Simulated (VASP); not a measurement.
# TbSb (Fm-3m) in VASP: a series of runs

The runs below take TbSb through single point, with PBEsol+D3(BJ).

Program: VASP 6.6.1. These are calculated values, not measurements. Logs are shortened: lines on timing, memory, paths and dates and some standing lists are left out, and cuts for length are marked.

**1. The cell of the first run**

Symmetry: Fm-3m, No. 225, cubic system. The conventional cell has a = 6.170 Å, b = 6.170 Å, c = 6.170 Å, α = 90.00°, β = 90.00°, γ = 90.00°. Within 4.1 Å of Tb (site symmetry m-3m) lie 6 Sb at 3.08 Å. Sb (site symmetry m-3m) has 6 Tb at 3.08 Å within 4.1 Å.

**2. Single point, PBEsol+D3(BJ), collinear spin, ferromagnetic start**

Contents of INCAR:

```
ALGO = Normal
EDIFF = 1E-6
ENCUT = 600
GGA = PS
GGA_COMPAT = F
ISIF = 2
ISMEAR = -1
ISPIN = 2
IVDW = 12
LASPH = T
LCHARG = T
LELF = T
LMAXMIX = 6
LORBIT = 11
LREAL = F
LVHAR = T
LWAVE = F
MAGMOM = 7.8 0
NBANDS = 23
NELM = 200
PREC = Accurate
SIGMA = 0.05
```

Contents of KPOINTS:

```
k-points
0
Gamma
  6 6 6
```

Contents of POSCAR:

```
TbSb
1.0
    0.0000000000      3.0850000000      3.0850000000
    3.0850000000      0.0000000000      3.0850000000
    3.0850000000      3.0850000000      0.0000000000
Tb Sb
1 1
Direct
    0.5000000000      0.5000000000      0.5000000000
    0.0000000000      0.0000000000      0.0000000000
```

Potentials or basis: VASP PAW PBE potentials, release 64 (Tb, Sb).

Command:

```
cat potpaw_PBE.64/Tb/POTCAR potpaw_PBE.64/Sb/POTCAR > POTCAR
mpirun -np 1 vasp_std > vasp.out
```

OUTCAR:

```text
EDIFF = 1E-6
   ENCUT = 600
   GGA = PS
   ISIF = 2
   ISMEAR = -1
   ISPIN = 2
   IVDW = 12
   LASPH = T
   LORBIT = 11
   LREAL = F
   NELM = 200
   PREC = Accurate
 IVDW          = 12

 ion  position               nearest neighbor table
   1  0.500  0.500  0.500-   2 3.08   2 3.08   2 3.08   2 3.08   2 3.08   2 3.08
   2  0.000  0.000  0.000-   1 3.08   1 3.08   1 3.08   1 3.08   1 3.08   1 3.08

  LATTYP: Found a face centered cubic cell.
 ALAT       =     6.1700000000

  Lattice vectors:

 A1 = (   0.0000000000,   3.0850000000,   3.0850000000)
 A2 = (   3.0850000000,   0.0000000000,   3.0850000000)
 A3 = (   3.0850000000,   3.0850000000,   0.0000000000)

Analysis of symmetry for initial positions (statically):
=====================================================================
 Subroutine PRICEL returns:
 Original cell was already a primitive cell.

 Routine SETGRP: Setting up the symmetry group for a
 face centered cubic supercell.

 Subroutine GETGRP returns: Found 48 space group operations
 (whereof 48 operations were pure point group operations)
 out of a pool of 48 trial point group operations.

The static configuration has the point symmetry O_h .

Analysis of symmetry for dynamics (positions and initial velocities):
=====================================================================
 Subroutine PRICEL returns:
 Original cell was already a primitive cell.

 Routine SETGRP: Setting up the symmetry group for a
 face centered cubic supercell.

 Subroutine GETGRP returns: Found 48 space group operations
 (whereof 48 operations were pure point group operations)
 out of a pool of 48 trial point group operations.

The dynamic configuration has the point symmetry O_h .

Analysis of structural, dynamic, and magnetic symmetry:
=====================================================================
 Subroutine PRICEL returns:
 Original cell was already a primitive cell.

 Routine SETGRP: Setting up the symmetry group for a
 face centered cubic supercell.

 Subroutine GETGRP returns: Found 48 space group operations
 (whereof 48 operations were pure point group operations)
 out of a pool of 48 trial point group operations.

The overall configuration has the point symmetry O_h .

 Subroutine INISYM returns: Found 48 space group operations
 (whereof 48 operations are pure point group operations),
 and found     1 'primitive' translations

----------------------------------------------------------------------------------------

                                     Primitive cell

  volume of cell :      58.7213

  direct lattice vectors                    reciprocal lattice vectors
     0.000000000  3.085000000  3.085000000    -0.162074554  0.162074554  0.162074554
     3.085000000  0.000000000  3.085000000     0.162074554 -0.162074554  0.162074554
     3.085000000  3.085000000  0.000000000     0.162074554  0.162074554 -0.162074554

  length of vectors
     4.362848840  4.362848840  4.362848840     0.280721363  0.280721363  0.280721363

  position of ions in fractional coordinates (direct lattice)
     0.500000000  0.500000000  0.500000000
     0.000000000  0.000000000  0.000000000

  ion indices of the primitive-cell ions
   primitive index   ion index
                 1           1
                 2           2

----------------------------------------------------------------------------------------

 KPOINTS: k-points

Automatic generation of k-mesh.
 Grid dimensions read from file:
 generate k-points for:    6    6    6

 Generating k-lattice:

  Cartesian coordinates                     Fractional coordinates (reciprocal lattice)
    -0.027012426  0.027012426  0.027012426     0.166666667  0.000000000  0.000000000
     0.027012426 -0.027012426  0.027012426     0.000000000  0.166666667  0.000000000
     0.027012426  0.027012426 -0.027012426     0.000000000  0.000000000  0.166666667

  Length of vectors
     0.046786894  0.046786894  0.046786894

  Shift w.r.t. Gamma in fractional coordinates (k-lattice)
     0.000000000  0.000000000  0.000000000

 Subroutine IBZKPT returns following result:
 ===========================================

 Found     16 irreducible k-points:

 Following reciprocal coordinates:
            Coordinates               Weight
  0.000000  0.000000  0.000000      1.000000
  0.166667  0.000000  0.000000      8.000000
  0.333333  0.000000  0.000000      8.000000
  0.500000  0.000000  0.000000      4.000000
  0.166667  0.166667  0.000000      6.000000
  0.333333  0.166667  0.000000     24.000000
[... 8 lines left out ...]
 -0.333333  0.333333  0.166667     24.000000
 -0.333333  0.500000  0.166667     12.000000
   k-points           NKPTS =     16   k-points in BZ     NKDIM =     16   number of bands    NBANDS=     23
   number of dos      NEDOS =    301   number of ions     NIONS =      2
   total plane-waves  NPLWV =  46656
   dimension x,y,z NGX =    36 NGY =   36 NGZ =   36
   dimension x,y,z NGXF=    72 NGYF=   72 NGZF=   72
   ions per type =               1   1
   NGX,Y,Z   is equivalent  to a cutoff of  13.72, 13.72, 13.72 a.u.
   NGXF,Y,Z  is equivalent  to a cutoff of  27.44, 27.44, 27.44 a.u.
 SYSTEM =  unknown system
   PREC   = accura    normal or accurate (medium, high low for compatibility)
   ISTART =      0    job   : 0-new  1-cont  2-samecut
   ICHARG =      2    charge: 1-file 2-atom 10-const
   ISPIN  =      2    spin polarized calculation?
   LNONCOLLINEAR =      F non collinear calculations
   LSORBIT =      F    spin-orbit coupling
   LASPH  =      T    aspherical Exc in radial PAW
   ENCUT  =  600.0 eV  44.10 Ry    6.64 a.u.   8.71  8.71  8.71*2*pi/ulx,y,z
   NELM   =    200;   NELMIN=  2; NELMDL= -5     # of ELM steps
   EDIFF  = 0.1E-05   stopping-criterion for ELM
   LREAL  =      F    real-space projection
   EDIFFG = 0.1E-04   stopping-criterion for IOM
   NSW    =      0    number of steps for IOM
   IBRION =     -1    ionic relax: 0-MD 1-quasi-New 2-CG
   NFREE  =      0    steps in history (QN), initial steepest desc. (CG)
   ISIF   =      2    stress and relaxation
   ISYM   =      2    0-nonsym 1-usesym 2-fastsym
   POTIM  = 0.5000    time-step for ionic-motion
   TEBEG  =    0.0;   TEEND  =   0.0 temperature during run
   PSTRESS=    0.0 pullay stress
   NELECT =      24.0000    total number of electrons
   NUPDOWN=      -1.0000    fix difference up-down
   EMIN   =  10.00;   EMAX   =-10.00  energy-range for DOS
   EFERMI =   0.00;   METHOD = LEGACY
   ISMEAR =    -1;   SIGMA  =   0.05  broadening in eV -4-tet -1-fermi 0-gaus
   EFERMI_NEDOS =   21; number of points for ismear=-14 and -15
   IALGO  =     38    algorithm
   IMIX   =      4    mixing-type and parameters
     AMIX     =   0.40;   BMIX     =  1.00
     AMIX_MAG =   1.60;   BMIX_MAG =  1.00
  volume/ion in A,a.u.               =      29.36       198.14
  Fermi-wavevector in a.u.,A,eV,Ry     =   1.214917  2.295861 20.082529  1.476024
  Thomas-Fermi vector in A             =   2.350321
   LORBIT       =     11    0 simple, 1 ext, 2 COOP (PROOUT), +10 PAW based schemes
   GGA     = PS    functional components
   LHFCALC =     F    Hartree Fock is set to
   AEXX    =    0.0000 exact exchange contribution
   IVDW    =    12    specifies the selected vdW correction
   LEPSILON=     F    determine dielectric tensor
   LRPA    =     F    only Hartree local field effects (RPA)
 spin polarized calculation
  energy-cutoff  :      600.00
  volume of cell :       58.72
 maximum number of plane-waves:      1980
   NGX = 17   NGY = 17   NGZ = 17

 number of electron      24.0000003 magnetization       5.9808367

 Free energy of the ion-electron system (eV)
  ---------------------------------------------------
  ext. energy  EPLUGINS =         0.00000000
  ---------------------------------------------------
  free energy    TOTEN  =       -16.63365443 eV

  energy without entropy =      -16.50713574  energy(sigma->0) =      -16.57039508

 E-fermi :   4.6844     XC(G=0): -10.1694

 val. band max:        4.6820158311   @ k =   0.3333   0.3333   0.0000
 cond. band min:       4.7011577632   @ k =   0.5000   0.3333   0.0000
 fundamental gap:      0.0191419321
 Fermi energy:         4.6843762203

 spin component 1

 k-point     1 :       0.0000    0.0000    0.0000
  band No.  band energies     occupation
      1     -41.4992      1.00000
      2     -18.0266      1.00000
      3     -18.0266      1.00000
      4     -18.0266      1.00000
      5      -5.1025      1.00000
      6       0.3064      1.00000
[... 15 lines left out ...]
     22      11.4897      0.00000
     23      16.9311      0.00000
[... 366 lines left out ...]
  band No.  band energies     occupation
      1     -41.4937      1.00000
      2     -18.1120      1.00000
      3     -18.0823      1.00000
      4     -18.0678      1.00000
      5      -3.7484      1.00000
      6       0.3445      1.00000
[... 15 lines left out ...]
     22      13.8487      0.00000
     23      14.2422      0.00000
 Fermi energy:         4.6843762203

 spin component 2

 k-point     1 :       0.0000    0.0000    0.0000
  band No.  band energies     occupation
      1     -38.9195      1.00000
      2     -16.1724      1.00000
      3     -16.1724      1.00000
      4     -16.1724      1.00000
      5      -5.0173      1.00000
      6       4.3082      0.99946
[... 15 lines left out ...]
     22      11.6906      0.00000
     23      17.4173      0.00000
[... 367 lines left out ...]
      1     -38.9120      1.00000
      2     -16.2855      1.00000
      3     -16.2458      1.00000
      4     -16.2278      1.00000
      5      -3.6857      1.00000
      6       2.4728      1.00000
[... 15 lines left out ...]
     22      14.1479      0.00000
     23      14.7591      0.00000

------------------------ aborting loop because EDIFF is reached ----------------------------------------

 Edisp (eV)   -0.92951

 E8    (eV) :    -0.6770

  FORCE on cell =-STRESS in cart. coord.  units (eV):
  Direction    XX          YY          ZZ          XY          YZ          ZX
  --------------------------------------------------------------------------------------
  -------------------------------------------------------------------------------------
  Total      -1.28144    -1.28144    -1.28144     0.00000     0.00000    -0.00000
  in kB     -34.96332   -34.96332   -34.96332     0.00000     0.00000    -0.00000
  external pressure =      -34.96 kB  Pullay stress =        0.00 kB

 VOLUME and BASIS-vectors are now :
 -----------------------------------------------------------------------------
  energy-cutoff  :      600.00
  volume of cell :       58.72
      direct lattice vectors                 reciprocal lattice vectors
     0.000000000  3.085000000  3.085000000    -0.162074554  0.162074554  0.162074554
     3.085000000  0.000000000  3.085000000     0.162074554 -0.162074554  0.162074554
     3.085000000  3.085000000  0.000000000     0.162074554  0.162074554 -0.162074554

 POSITION                                       TOTAL-FORCE (eV/Angst)
 -----------------------------------------------------------------------------------
      3.08500      3.08500      3.08500         0.000000      0.000000     -0.000000
      0.00000      0.00000      0.00000        -0.000000     -0.000000      0.000000
 -----------------------------------------------------------------------------------
    total drift:                                0.000000      0.000000      0.000000

  FREE ENERGIE OF THE ION-ELECTRON SYSTEM (eV)
  ---------------------------------------------------
  free  energy   TOTEN  =       -17.5631595498 eV

  energy  without entropy=      -17.4366408542  energy(sigma->0) =      -17.49990020

 total charge

# of ion       s       p       d       f       tot
--------------------------------------------------
    1        2.031   5.626   0.511   8.070  16.238
    2        1.123   1.435   0.014   0.000   2.573
--------------------------------------------------
tot          3.155   7.061   0.525   8.070  18.811

 magnetization (x)

# of ion       s       p       d       f       tot
--------------------------------------------------
    1       -0.003  -0.052   0.070   5.755   5.770
    2       -0.005   0.000   0.002   0.000  -0.003
--------------------------------------------------
tot         -0.008  -0.052   0.072   5.755   5.767
```

Run time: 5.6 min. Hardware: 1 thread of Intel Xeon 8481C, shared host; peak memory 0.29 GiB.

Results:

```
Free energy                                           : -17.5632 eV
Pressure                                              : -3.5 GPa
Band gap on the k mesh                                : zero (filled and empty bands overlap)
Net moment                                            : 5.98 μB per cell
Site moments                                          : Tb +5.77; Sb -0.00 μB
Valence electrons inside the program's atomic spheres : Tb 16.24; Sb 2.57
Dispersion energy per atom                            : -0.465 eV
```

Caveat: the magnetic or orbital state may not be the lowest; the cell stands under tension; the PAW data sets were made with another functional, which shifts forces and pressure a little; spin-orbit coupling is left out, which moves the levels of the heavy elements; semilocal functionals describe open f shells poorly, which spoils levels, moments and volumes. The state reached can hang on the start; a lower one may exist.

**3. Single point, PBEsol+D3(BJ), collinear spin, ferromagnetic start**

Contents of INCAR:

```
PREC     = Accurate       # precision mode
ENCUT    = 600            # plane-wave cutoff, eV
EDIFF    = 1E-6           # SCF threshold, eV
ISMEAR   = -1             # smearing method
SIGMA    = 0.05           # smearing width, eV
LREAL    = False          # projectors in reciprocal space
LASPH    = True           # aspherical terms in the spheres
NELM     = 200            # most SCF steps
ALGO     = Normal         # electronic algorithm
ISIF     = 2              # what is computed and relaxed
LWAVE    = False          # write WAVECAR
LCHARG   = False          # write CHGCAR
ISPIN    = 2              # spin polarisation
MAGMOM   = 7.8 0          # initial moments
LORBIT   = 11             # projections on sites
LMAXMIX  = 6              # l up to which the mixer works
GGA      = PS             # functional
IVDW     = 12             # dispersion correction
NBANDS   = 23             # bands
GGA_COMPAT= False
```

Contents of KPOINTS:

```
regular mesh
0
Gamma
  5 5 5
```

POSCAR is that of step 2.

Potentials or basis: VASP PAW PBE potentials, release 64 (Tb, Sb).

Command:

```
cat potpaw_PBE.64/Tb/POTCAR potpaw_PBE.64/Sb/POTCAR > POTCAR
mpirun -np 1 vasp_std > vasp.out
```

Run time: 2.4 min. Hardware: 1 thread of Intel Xeon 8481C, shared host; peak memory 0.28 GiB.

It converged, with:

```yaml
Free_energy: -17.5566 eV
Pressure: -3.6 GPa
Band_gap_on_the_k_mesh: zero (filled and empty bands overlap)
Net_moment: 6.02 μB per cell
Site_moments: Tb +5.78; Sb +0.01 μB
Valence_electrons_inside_the_program's_atomic_spheres: Tb 16.23; Sb 2.58
Dispersion_energy_per_atom: -0.465 eV
```

Levels at points of the mesh, in eV from the Fermi level:
Spin up:
```
           k point  band 11  band 12  band 13  band 14  band 15  band 16  band 17  band 18  band 19  band 20
(0.00, 0.00, 0.00)    -4.29    -4.29     1.13     1.13     1.13     1.24     1.24     1.24     1.95     1.95
```
Spin down:
```csv
k point,band 5,band 6,band 7,band 8,band 9,band 10,band 11,band 12
"(0.00, 0.00, 0.00)",-9.67,-0.37,-0.37,-0.37,0.03,0.13,0.13,0.13
```

Caveat: the magnetic or orbital state may not be the lowest; the cell stands under tension; the PAW data sets were made with another functional, which shifts forces and pressure a little; spin-orbit coupling is left out, which moves the levels of the heavy elements; semilocal functionals describe open f shells poorly, which spoils levels, moments and volumes. The state reached can hang on the start; a lower one may exist.

The gap in the log of VASP goes by the Fermi energy; the results here count the filled bands.